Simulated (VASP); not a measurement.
# BaY with revPBE: from relaxation to properties, part 2 of 2

Wanted: the relaxed cell of BaY and its properties. The cell is invented: other elements were put on sites of a known structure type. It may not be a known or stable phase. Left out of this account: 1 further run (elastic: elastic constants of a metal on too coarse a mesh).

VASP 6.6.1, plane waves and PAW; the level of theory is named at each step.

Still holding for the runs below: This run has no spin polarisation. Its electron count is odd, so without a moment it is a metal by construction. The k-mesh is coarse for a metal.

So far. Step 12 (Volume scan with revPBE, volume scale 1.02): The run ends at a pressure of -0.34 GPa.

## Step 13: Volume scan with revPBE, volume scale 1.04

Input file INCAR:

```
SYSTEM = BaY
PREC = Accurate
ENCUT = 400
EDIFF = 1E-06
NELM = 100
ISMEAR = 1
SIGMA = 0.2
LREAL = .FALSE.
ALGO = Normal
GGA = RE
LORBIT = 11
LWAVE = .FALSE.
LCHARG = .FALSE.
ISIF = 2
```

Input file POSCAR:

```
BaY
1.0
    4.5479340851      0.0000000000      0.0000000000
    0.0000000000      4.5479340851      0.0000000000
    0.0000000000      0.0000000000      4.5479340851
Ba Y
1 1
Direct
    0.0000000000      0.0000000000      0.0000000000
    0.5000000000      0.5000000000      0.5000000000
```

Input file KPOINTS:

```
Automatic mesh
0
Gamma
5 5 5
0 0 0
```

The projector-augmented-wave data sets are Ba_sv and Y_sv (PBE family, release 64).

Run with:

```console
mpirun -np 1 vasp_std
```

Run time: 6 s. Hardware: 1 MPI rank of AMD EPYC 9R14 (Zen 4), shared host; peak memory 0.14 GiB.

The pressure falls from -0.34 to -0.65 GPa.

The run ends at a pressure of -0.65 GPa.

## Step 14: Volume scan with revPBE, volume scale 1.06

A prediction first. A parabola through the 6 pressures of evenly scaled cells so far, P = 0.01 -18.0 t +30 t² GPa with t = ln(V/V₁) and V₁ the volume at scale 1, gives -0.94 GPa at t = +0.0583.

INCAR is that of step 13.

Input file POSCAR:

```
BaY
1.0
    4.5769025992      0.0000000000      0.0000000000
    0.0000000000      4.5769025992      0.0000000000
    0.0000000000      0.0000000000      4.5769025992
Ba Y
1 1
Direct
    0.0000000000      0.0000000000      0.0000000000
    0.5000000000      0.5000000000      0.5000000000
```

KPOINTS is that of step 13.

Run with:

```console
mpirun -np 1 vasp_std
```

Wall time 6.2 s (1 MPI rank); peak memory 0.14 GiB.

The pressure falls from -0.65 to -0.94 GPa. The parabola predicted -0.94 GPa, which holds within 0.01 GPa.

## Step 15: Comparing the runs

Times are for 1 MPI rank of AMD EPYC 9R14 (Zen 4), shared host. The series side by side:

| no. | volume scale | energy above the lowest point (meV/atom) | pressure (GPa) | time | memory (GiB) |
| --- | --- | --- | --- | --- | --- |
| 1 | 0.94 | 9.72 | 1.239 | 6.2 s | 0.14 |
| 2 | 0.96 | 4.18 | 0.7909 | 6.4 s | 0.14 |
| 3 | 0.98 | 1 | 0.3858 | 6.2 s | 0.14 |
| 4 | 1 | 0 | 0.009807 | 6.2 s | 0.14 |
| 5 | 1.02 | 1.04 | -0.3375 | 5.8 s | 0.14 |
| 6 | 1.04 | 3.93 | -0.6516 | 6 s | 0.14 |
| 7 | 1.06 | 8.54 | -0.9427 | 6.2 s | 0.14 |

## Step 16: Fit for revPBE

This step: Birch-Murnaghan fit, revPBE; plane waves and PAW; invented cell (VASP 6.6.1).

Derived from the runs above.

Numbers from this step:

```yaml
pressure_derivative_of_the_bulk_modulus: 3.005
r_m_s_error_of_the_fit: 3.24e-6 eV/atom
minimum_inside_the_sampled_range: yes
bulk_modulus: 17.91 GPa
equilibrium_volume_of_the_fit: 45.20 Å³/atom
```

Energy above the fitted minimum against volume:

| volume (Å³/atom) | energy above the fitted minimum (eV/atom) |
| --- | --- |
| 42.51 | 0.00972 |
| 43.42 | 0.00417 |
| 44.32 | 9.9e-4 |
| 45.23 | -5.9e-6 |
| 46.13 | 0.00103 |
| 47.03 | 0.00393 |
| 47.94 | 0.00854 |

The fitted volume lies -0.05 % from the relaxed one.

## Step 17: Bands along the symmetry lines (revPBE), changed input

This step: revPBE; plane waves and PAW (Ba_sv, Y_sv); invented cell (VASP 6.6.1).

The mesh alone shows little of the dispersion and can miss band extrema, so KPOINTS_OPT adds a path through the symmetry points after the self-consistent cycle. Some settings are moved from the usual, to see what they do.

INCAR, as its differences from that of step 14:

```diff
@@ -2,3 +2,3 @@
 PREC = Accurate
-ENCUT = 400
+ENCUT = 200
 EDIFF = 1E-06
@@ -13,2 +13,2 @@
 LCHARG = .FALSE.
-ISIF = 2
+NELMDL = 0
```

Input file POSCAR:

```
BaY
1.0
    4.4888633200      0.0000000000      0.0000000000
    0.0000000000      4.4888633200      0.0000000000
    0.0000000000      0.0000000000      4.4888633200
Ba Y
1 1
Direct
    0.0000000000      0.0000000000      0.0000000000
    0.5000000000      0.5000000000      0.5000000000
```

Input file KPOINTS:

```
Automatic mesh
0
Gamma
6 6 6
0 0 0
```

Input file KPOINTS_OPT:

```
Line mode
16
Line-mode
Reciprocal
  0.00000000   0.00000000   0.00000000 GAMMA
  0.00000000   0.50000000   0.00000000 X

  0.00000000   0.50000000   0.00000000 X
  0.50000000   0.50000000   0.00000000 M

  0.50000000   0.50000000   0.00000000 M
  0.00000000   0.00000000   0.00000000 GAMMA

  0.00000000   0.00000000   0.00000000 GAMMA
  0.50000000   0.50000000   0.50000000 R

  0.50000000   0.50000000   0.50000000 R
  0.00000000   0.50000000   0.00000000 X

  0.50000000   0.50000000   0.00000000 M
  0.50000000   0.50000000   0.50000000 R
```

Run with:

```console
mpirun -np 1 vasp_std
```

The job ended after 15 s (1 MPI rank; peak memory 0.12 GiB).

The run converged; its settings lie outside those of the reference runs, so its numbers are set aside.

Against the sound run on this cell (band structure (revPBE)) the energy at zero smearing moves by +4.5 meV an atom and the pressure by -0.36 GPa.

Settings moved from the usual: ENCUT = 200, k-mesh = 6×6×6 and NELMDL = 0.

The log speaks of NELMDL: with random orbitals VASP wants a delay before mixing. The mesh holds 20 irreducible points against 10. The cutoff falls from 400 to 200 eV, which shrinks the basis; the stress suffers most (Pulay stress), and PAW energies need not rise evenly as the basis shrinks. NELMDL acts on the way to self-consistency or on speed; a fully converged result doesn't depend on them, though slow mixing can meet EDIFF with the stress still off.

## Step 18: Summary of results

```
relaxed volume                            : 45.23 Å³/atom
relaxed conventional cell a, b, c         : 4.489, 4.489, 4.489 Å
space group after relaxing, within 0.02 Å : Pm-3m (No. 221)
band gap                                  : none, a metal
DOS at the Fermi level                    : 5.72 states/eV/cell
band gap (revPBE + SOC)                   : none, a metal
bulk modulus from the fit                 : 17.9 GPa
volume from the fit                       : 45.2 Å³/atom
```

With revPBE, BaY relaxes to 45.23 Å³/atom in space group Pm-3m, comes out as a metal and has a bulk modulus of 17.9 GPa. Band structure (revPBE): Of the bands kept, 3 cross the Fermi level on this path. Bands along the symmetry lines (revPBE + SOC): Of the bands kept, 4 cross the Fermi level on this path (spinor bands, one electron each). LASPH was switched on together with spin-orbit coupling, so shifts put down to the coupling hold both changes. The k-sampling is coarse for a metal, so the Fermi level, pressures and the shape of the cell carry errors. With an odd electron count and no spin the cell is a metal by construction. No search among competing phases was made. All values are for a static lattice at zero temperature.

[Lines on the potential files, build, host, timing and source positions are cut from VASP's logs without a mark.]

[Logs are printed without paths, hosts, clocks, repeated set-up lines and the standing remarks that a program may print on its own settings, such as how far it seeks lower states.]

[Hosts, paths, dates, database ids (printed as entryN), source tags and the programs' standing remarks are cut or masked in the printed files.]

[A measured line is paired with the nearest computed mode of its activity, which favours agreement.]

[In band tables of VASP the shares of atoms and orbitals are scaled to a sum of 1 inside the atoms' spheres.]
